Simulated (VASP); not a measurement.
# AgPdO2 (Pmmm) in VASP: notebook

Runs on AgPdO2. Level: r2SCAN. Tasks: single point.

Everything below comes from runs of VASP 6.6.1. Logs are shortened: lines on timing, memory, paths and dates and some standing lists are left out, and cuts for length are marked.

## Step 1: The cell of the first run

It takes space group Pmmm (No. 47, orthorhombic). Conventional cell: a = 3.005 Å, b = 3.347 Å, c = 5.423 Å, α = 90.00°, β = 90.00°, γ = 90.00°. Ag (site symmetry mmm) has 4 O at 2.17 Å and 2 Ag at 3.00 Å within 3.1 Å. Within 2.7 Å of Pd (site symmetry mmm) lie 4 O at 2.01 Å. Within 2.8 Å of O (site symmetry mm2) lie 2 Pd at 2.01 Å and 2 Ag at 2.17 Å and 2 O at 2.67 to 2.75 Å.

## Step 2: Single point, r2SCAN

POSCAR reads:

```
AgPdO2
1.0
    3.0045097400      0.0000000000      0.0000000000
    0.0000000000      3.3471709200      0.0000000000
    0.0000000000      0.0000000000      5.4231404900
Ag Pd O
1 1 2
Direct
    0.5000000000      0.5000000000      0.5000000000
    0.0000000000      0.0000000000      0.0000000000
    0.5000000000      0.0000000000      0.2460425300
    0.5000000000      0.0000000000      0.7539574700
```

INCAR.step1 reads:

```
SYSTEM = AgPdO2
PREC = Accurate
ENCUT = 770
ISMEAR = 1
SIGMA = 0.1
LREAL = .FALSE.
LASPH = .TRUE.
NELM = 120
NBANDS = 32
GGA = PE
ALGO = Normal
EDIFF = 1E-5
LWAVE = .TRUE.
LCHARG = .FALSE.
GGA_COMPAT = .FALSE.
```

INCAR.step2 reads:

```
SYSTEM = AgPdO2
PREC = Accurate
ENCUT = 770
EDIFF = 1E-6
ISMEAR = 1
SIGMA = 0.1
LREAL = .FALSE.
LASPH = .TRUE.
NELM = 120
ALGO = Normal
ISIF = 2
LWAVE = .FALSE.
LCHARG = .FALSE.
METAGGA = R2SCAN
LMIXTAU = .TRUE.
NBANDS = 32
ISTART = 1
GGA_COMPAT = .FALSE.
```

KPOINTS reads:

```
regular mesh
0
G
  6 5 3
  0 0 0
```

Potentials or basis: VASP PAW PBE potentials, release 64 (Ag_sv_GW, Pd_sv_GW, O).

Started as:

```console
$ cat potpaw_PBE.64/Ag_sv_GW/POTCAR potpaw_PBE.64/Pd_sv_GW/POTCAR potpaw_PBE.64/O/POTCAR > POTCAR
$ cp INCAR.step1 INCAR
$ mpirun -np 1 vasp_std > vasp.out
$ cp INCAR.step2 INCAR
$ mpirun -np 1 vasp_std > vasp.out
```

OUTCAR:

```text
SYSTEM = AgPdO2
   PREC = Accurate
   ENCUT = 770
   EDIFF = 1E-6
   ISMEAR = 1
   LREAL = .FALSE.
   LASPH = .TRUE.
   NELM = 120
   ISIF = 2
   METAGGA = R2SCAN
   ISTART = 1

 ion  position               nearest neighbor table
   1  0.500  0.500  0.500-   3 2.17   4 2.17   3 2.17   4 2.17
   2  0.000  0.000  0.000-   3 2.01   4 2.01   3 2.01   4 2.01
   3  0.500  0.000  0.246-   2 2.01   2 2.01   1 2.17   1 2.17
   4  0.500  0.000  0.754-   2 2.01   2 2.01   1 2.17   1 2.17

  LATTYP: Found a simple orthorhombic cell.
 ALAT       =     3.0045097400
 B/A-ratio  =     1.1140489496
 C/A-ratio  =     1.8050001362

  Lattice vectors:

 A1 = (   3.0045097400,   0.0000000000,   0.0000000000)
 A2 = (   0.0000000000,   3.3471709200,   0.0000000000)
 A3 = (   0.0000000000,   0.0000000000,   5.4231404900)

Analysis of symmetry for initial positions (statically):
=====================================================================
 Subroutine PRICEL returns:
 Original cell was already a primitive cell.

 Routine SETGRP: Setting up the symmetry group for a
 simple orthorhombic supercell.

 Subroutine GETGRP returns: Found  8 space group operations
 (whereof  8 operations were pure point group operations)
 out of a pool of  8 trial point group operations.

The static configuration has the point symmetry D_2h.

Analysis of symmetry for dynamics (positions and initial velocities):
=====================================================================
 Subroutine PRICEL returns:
 Original cell was already a primitive cell.

 Routine SETGRP: Setting up the symmetry group for a
 simple orthorhombic supercell.

 Subroutine GETGRP returns: Found  8 space group operations
 (whereof  8 operations were pure point group operations)
 out of a pool of  8 trial point group operations.

The dynamic configuration has the point symmetry D_2h.

 Subroutine INISYM returns: Found  8 space group operations
 (whereof  8 operations are pure point group operations),
 and found     1 'primitive' translations

----------------------------------------------------------------------------------------

                                     Primitive cell

  volume of cell :      54.5384

  direct lattice vectors                    reciprocal lattice vectors
     3.004509740  0.000000000  0.000000000     0.332833003  0.000000000  0.000000000
     0.000000000  3.347170920  0.000000000     0.000000000  0.298759766  0.000000000
     0.000000000  0.000000000  5.423140490     0.000000000  0.000000000  0.184395002

  length of vectors
     3.004509740  3.347170920  5.423140490     0.332833003  0.298759766  0.184395002

  position of ions in fractional coordinates (direct lattice)
     0.500000000  0.500000000  0.500000000
     0.000000000  0.000000000  0.000000000
     0.500000000  0.000000000  0.246042530
     0.500000000  0.000000000  0.753957470

  ion indices of the primitive-cell ions
   primitive index   ion index
                 1           1
                 2           2
                 3           3
                 4           4

----------------------------------------------------------------------------------------

 KPOINTS: regular mesh

Automatic generation of k-mesh.
 Grid dimensions read from file:
 generate k-points for:    6    5    3

 Generating k-lattice:

  Cartesian coordinates                     Fractional coordinates (reciprocal lattice)
     0.055472167  0.000000000  0.000000000     0.166666667  0.000000000  0.000000000
     0.000000000  0.059751953  0.000000000     0.000000000  0.200000000  0.000000000
     0.000000000  0.000000000  0.061465001     0.000000000  0.000000000  0.333333333

  Length of vectors
     0.055472167  0.059751953  0.061465001

  Shift w.r.t. Gamma in fractional coordinates (k-lattice)
     0.000000000  0.000000000  0.000000000

 Subroutine IBZKPT returns following result:
 ===========================================

 Found     24 irreducible k-points:

 Following reciprocal coordinates:
            Coordinates               Weight
  0.000000  0.000000  0.000000      1.000000
  0.166667  0.000000  0.000000      2.000000
  0.333333  0.000000  0.000000      2.000000
  0.500000  0.000000  0.000000      1.000000
  0.000000  0.200000  0.000000      2.000000
  0.166667  0.200000  0.000000      4.000000
[... 16 lines left out ...]
  0.333333  0.400000  0.333333      8.000000
  0.500000  0.400000  0.333333      4.000000
   k-points           NKPTS =     24   k-points in BZ     NKDIM =     24   number of bands    NBANDS=     32
   number of dos      NEDOS =    301   number of ions     NIONS =      4
   total plane-waves  NPLWV =  42000
   dimension x,y,z NGX =    28 NGY =   30 NGZ =   50
   dimension x,y,z NGXF=    56 NGYF=   60 NGZF=  100
   ions per type =               1   1   2
   NGX,Y,Z   is equivalent  to a cutoff of  15.49, 14.90, 15.33 a.u.
   NGXF,Y,Z  is equivalent  to a cutoff of  30.99, 29.80, 30.65 a.u.
 SYSTEM =  AgPdO2
   PREC   = accura    normal or accurate (medium, high low for compatibility)
   ISTART =      1    job   : 0-new  1-cont  2-samecut
   ICHARG =      0    charge: 1-file 2-atom 10-const
   ISPIN  =      1    spin polarized calculation?
   LNONCOLLINEAR =      F non collinear calculations
   LSORBIT =      F    spin-orbit coupling
   LASPH  =      T    aspherical Exc in radial PAW
   ENCUT  =  770.0 eV  56.59 Ry    7.52 a.u.   6.80  7.57 12.27*2*pi/ulx,y,z
   NELM   =    120;   NELMIN=  2; NELMDL=  0     # of ELM steps
   EDIFF  = 0.1E-05   stopping-criterion for ELM
   LREAL  =      F    real-space projection
   EDIFFG = 0.1E-04   stopping-criterion for IOM
   NSW    =      0    number of steps for IOM
   IBRION =     -1    ionic relax: 0-MD 1-quasi-New 2-CG
   NFREE  =      0    steps in history (QN), initial steepest desc. (CG)
   ISIF   =      2    stress and relaxation
   ISYM   =      2    0-nonsym 1-usesym 2-fastsym
   POTIM  = 0.5000    time-step for ionic-motion
   TEBEG  =    0.0;   TEEND  =   0.0 temperature during run
   PSTRESS=    0.0 pullay stress
   NELECT =      49.0000    total number of electrons
   NUPDOWN=      -1.0000    fix difference up-down
   EMIN   =  10.00;   EMAX   =-10.00  energy-range for DOS
   EFERMI =   0.00;   METHOD = LEGACY
   ISMEAR =     1;   SIGMA  =   0.10  broadening in eV -4-tet -1-fermi 0-gaus
   EFERMI_NEDOS =   21; number of points for ismear=-14 and -15
   IALGO  =     38    algorithm
   IMIX   =      4    mixing-type and parameters
     AMIX     =   0.40;   BMIX     =  1.00
     AMIX_MAG =   1.60;   BMIX_MAG =  1.00
  volume/ion in A,a.u.               =      13.63        92.01
  Fermi-wavevector in a.u.,A,eV,Ry     =   1.579693  2.985187 33.952393  2.495430
  Thomas-Fermi vector in A             =   2.680034
   LORBIT       =      0    0 simple, 1 ext, 2 COOP (PROOUT), +10 PAW based schemes
   METAGGA = R2SCAN    functional components
   LHFCALC =     F    Hartree Fock is set to
   AEXX    =    0.0000 exact exchange contribution
   IVDW    =     0    specifies the selected vdW correction
   LEPSILON=     F    determine dielectric tensor
   LRPA    =     F    only Hartree local field effects (RPA)
 non-spin polarized calculation
 Methfessel and Paxton  Order N= 1 SIGMA  =   0.10
  energy-cutoff  :      770.00
  volume of cell :       54.54
 maximum number of plane-waves:      2682
 NGX is ok and might be reduce to    28
   NGX = 13   NGY = 15   NGZ = 25

 number of electron      49.0000003 magnetization

 Free energy of the ion-electron system (eV)
  ---------------------------------------------------
  ext. energy  EPLUGINS =         0.00000000
  ---------------------------------------------------
  free energy    TOTEN  =       -54.42603665 eV

  energy without entropy =      -54.42278877  energy(sigma->0) =      -54.42495403

 E-fermi :   4.5616     XC(G=0): -12.0744

 val. band max:        4.5165956789   @ k =   0.0000   0.4000   0.0000
 cond. band min:       4.5748099436   @ k =   0.1667   0.2000   0.3333
 fundamental gap:      0.0582142646
 Fermi energy:         4.5615615839

 k-point     1 :       0.0000    0.0000    0.0000
  band No.  band energies     occupation
      1     -89.4167      2.00000
      2     -82.4553      2.00000
      3     -52.0568      2.00000
      4     -52.0415      2.00000
      5     -51.9780      2.00000
      6     -47.5783      2.00000
[... 24 lines left out ...]
     31      18.5257      0.00000
     32      19.1877      0.00000

 k-point     2 :       0.1667    0.0000    0.0000
  band No.  band energies     occupation
      1     -89.4159      2.00000
      2     -82.4537      2.00000
      3     -52.0558      2.00000
      4     -52.0405      2.00000
      5     -51.9916      2.00000
      6     -47.6044      2.00000
[... 24 lines left out ...]
     31      18.7394      0.00000
     32      19.2718      0.00000

 k-point     3 :       0.3333    0.0000    0.0000
  band No.  band energies     occupation
      1     -89.4142      2.00000
      2     -82.4506      2.00000
      3     -52.0537      2.00000
      4     -52.0383      2.00000
      5     -52.0186      2.00000
      6     -47.6563      2.00000
[... 24 lines left out ...]
     31      17.2608      0.00000
     32      18.5829      0.00000

 k-point     4 :       0.5000    0.0000    0.0000
  band No.  band energies     occupation
      1     -89.4134      2.00000
      2     -82.4490      2.00000
      3     -52.0527      2.00000
      4     -52.0372      2.00000
      5     -52.0321      2.00000
      6     -47.6822      2.00000
[... 654 lines left out ...]
     31      16.2632      0.00000
     32      18.5216      0.00000

 k-point    23 :       0.3333    0.4000    0.3333
  band No.  band energies     occupation
      1     -89.4137      2.00000
      2     -82.4497      2.00000
      3     -52.0685      2.00000
      4     -52.0363      2.00000
      5     -52.0176      2.00000
      6     -47.6549      2.00000
[... 24 lines left out ...]
     31      16.7207      0.00000
     32      17.1804      0.00000

 k-point    24 :       0.5000    0.4000    0.3333
  band No.  band energies     occupation
      1     -89.4128      2.00000
      2     -82.4482      2.00000
      3     -52.0674      2.00000
      4     -52.0352      2.00000
      5     -52.0311      2.00000
      6     -47.6806      2.00000
[... 24 lines left out ...]
     31      16.4009      0.00000
     32      17.2478      0.00000

------------------------ aborting loop because EDIFF is reached ----------------------------------------

  FORCE on cell =-STRESS in cart. coord.  units (eV):
  Direction    XX          YY          ZZ          XY          YZ          ZX
  --------------------------------------------------------------------------------------
  -------------------------------------------------------------------------------------
  Total       -0.2266867     -0.0149819     -0.1649843      0.0000000      0.0000000      0.0000000
  in kB       -6.6593862     -0.4401246     -4.8467514      0.0000000      0.0000000      0.0000000
  external PRESSURE =      -3.9820874 kB  Pullay stress =       0.0000000 kB

 VOLUME and BASIS-vectors are now :
 -----------------------------------------------------------------------------
  energy-cutoff  :      770.00
  volume of cell :       54.54
      direct lattice vectors                 reciprocal lattice vectors
     3.004509740  0.000000000  0.000000000     0.332833003  0.000000000  0.000000000
     0.000000000  3.347170920  0.000000000     0.000000000  0.298759766  0.000000000
     0.000000000  0.000000000  5.423140490     0.000000000  0.000000000  0.184395002

 POSITION                                       TOTAL-FORCE (eV/Angst)
 -----------------------------------------------------------------------------------
      1.50225      1.67359      2.71157         0.000000      0.000000      0.000000
      0.00000      0.00000      0.00000         0.000000      0.000000      0.000000
      1.50225      0.00000      1.33432         0.000000     -0.000000     -0.036054
      1.50225      0.00000      4.08882         0.000000      0.000000      0.036054
 -----------------------------------------------------------------------------------
    total drift:                                0.000000      0.000000      0.000000

  FREE ENERGIE OF THE ION-ELECTRON SYSTEM (eV)
  ---------------------------------------------------
  free  energy   TOTEN  =       -54.4260366534 eV

  energy  without entropy=      -54.4227887730  energy(sigma->0) =      -54.42495403
```

Run time: 2.9 min. Hardware: 1 thread of Intel Xeon Platinum 8488C (Sapphire Rapids), shared host; peak memory 0.28 GiB.

Results:

```yaml
Free_energy: -54.4260 eV
Pressure: -0.4 GPa
Largest_force: 0.036 eV/Å
Band_gap_on_the_k_mesh: zero (an odd number of electrons rules out a gap without spin polarisation)
```

Forces in eV/Å, atoms in the order of the input:
```
Ag   0.000  0.000  0.000
Pd   0.000  0.000  0.000
O    0.000  0.000 -0.036
O    0.000  0.000  0.036
```

Levels at points of the mesh, in eV from the Fermi level:
```tsv
k point	band 20	band 21	band 22	band 23	band 24	band 25	band 26	band 27	band 28	band 29
(0.00, 0.00, 0.00)	-3.04	-2.68	-2.25	-1.78	-1.23	1.06	1.88	2.66	5.88	8.42
(0.50, 0.00, 0.00)	-2.64	-2.08	-1.77	-1.44	-0.67	0.27	2.23	4.65	6.21	7.96
```

Caveat: the k points lie up to 0.39 Å⁻¹ apart, too coarse for converged energies and pressures of a metal; the PAW data sets were made with another functional, which shifts forces and pressure a little; an odd number of electrons without spin polarisation forces a metal; a magnetic or distorted state may lie lower.

## Step 3: Single point, r2SCAN

POSCAR is that of step 2.

INCAR.step1 reads:

```
  ALGO = Normal
  EDIFF = 1E-5
  ENCUT = 770
  GGA = PE
  GGA_COMPAT = False
  ISMEAR = 1
  LASPH = True
  LCHARG = False
  LREAL = False
  LWAVE = True
  NBANDS = 32
  NELM = 120
  PREC = Accurate
  SIGMA = 0.1
```

INCAR.step2 reads:

```
  ALGO = Normal
  EDIFF = 1E-6
  ENCUT = 770
  GGA_COMPAT = False
  ISIF = 2
  ISMEAR = 1
  ISTART = 1
  LASPH = True
  LCHARG = False
  LMIXTAU = True
  LREAL = False
  LWAVE = False
  METAGGA = R2SCAN
  NBANDS = 32
  NELM = 120
  PREC = Accurate
  SIGMA = 0.1
```

KPOINTS reads:

```
k-points
0
Gamma
  4 4 2
```

Potentials or basis: VASP PAW PBE potentials, release 64 (Ag_sv_GW, Pd_sv_GW, O).

Started as:

```console
$ cat potpaw_PBE.64/Ag_sv_GW/POTCAR potpaw_PBE.64/Pd_sv_GW/POTCAR potpaw_PBE.64/O/POTCAR > POTCAR
$ cp INCAR.step1 INCAR
$ mpirun -np 1 vasp_std > vasp.out
$ cp INCAR.step2 INCAR
$ mpirun -np 1 vasp_std > vasp.out
```

Wall time 2.9 min (1 thread of AMD EPYC 7R13 (Zen 3), shared host); peak memory 0.23 GiB.

It converged, with:

```yaml
Free_energy: -54.4126 eV
Pressure: -0.4 GPa
Largest_force: 0.134 eV/Å
Band_gap_on_the_k_mesh: zero (an odd number of electrons rules out a gap without spin polarisation)
```

Forces in eV/Å, atoms in the order of the input:
```
Ag   0.000  0.000  0.000
Pd   0.000  0.000  0.000
O    0.000  0.000 -0.134
O    0.000  0.000  0.134
```

Stress tensor (GPa, compression positive):
```
-0.74  0.00  0.00
 0.00 -0.75  0.00
 0.00  0.00  0.20
```

Levels at points of the mesh, in eV from the Fermi level:
| k point | band 21 | band 22 | band 23 | band 24 | band 25 | band 26 | band 27 | band 28 |
| --- | --- | --- | --- | --- | --- | --- | --- | --- |
| (0.00, 0.00, 0.00) | -2.68 | -2.27 | -1.82 | -1.25 | 1.07 | 1.87 | 2.64 | 5.87 |
| (0.50, 0.00, 0.00) | -2.11 | -1.77 | -1.48 | -0.69 | 0.28 | 2.21 | 4.64 | 6.20 |
| (0.00, 0.50, 0.00) | -2.13 | -1.99 | -0.79 | -0.44 | -0.24 | 2.51 | 5.04 | 5.40 |
| (0.50, 0.50, 0.00) | -2.32 | -1.82 | -1.60 | -0.60 | -0.07 | 2.56 | 3.20 | 8.38 |
| (0.00, 0.00, 0.50) | -2.10 | -1.83 | -1.58 | -0.62 | -0.07 | 2.27 | 3.40 | 4.61 |
| (0.50, 0.00, 0.50) | -2.33 | -2.13 | -2.06 | -1.30 | 1.18 | 1.79 | 4.48 | 7.51 |
| (0.00, 0.50, 0.50) | -2.94 | -2.09 | -1.35 | -1.16 | 0.38 | 2.61 | 4.87 | 5.56 |
| (0.50, 0.50, 0.50) | -1.82 | -1.62 | -0.92 | -0.88 | -0.18 | 1.66 | 4.87 | 5.80 |

Caveat: the k points lie up to 0.58 Å⁻¹ apart, too coarse for converged energies and pressures of a metal; the PAW data sets were made with another functional, which shifts forces and pressure a little; an odd number of electrons without spin polarisation forces a metal; a magnetic or distorted state may lie lower.

The gap in the log of VASP goes by the Fermi energy; the results here count the filled bands.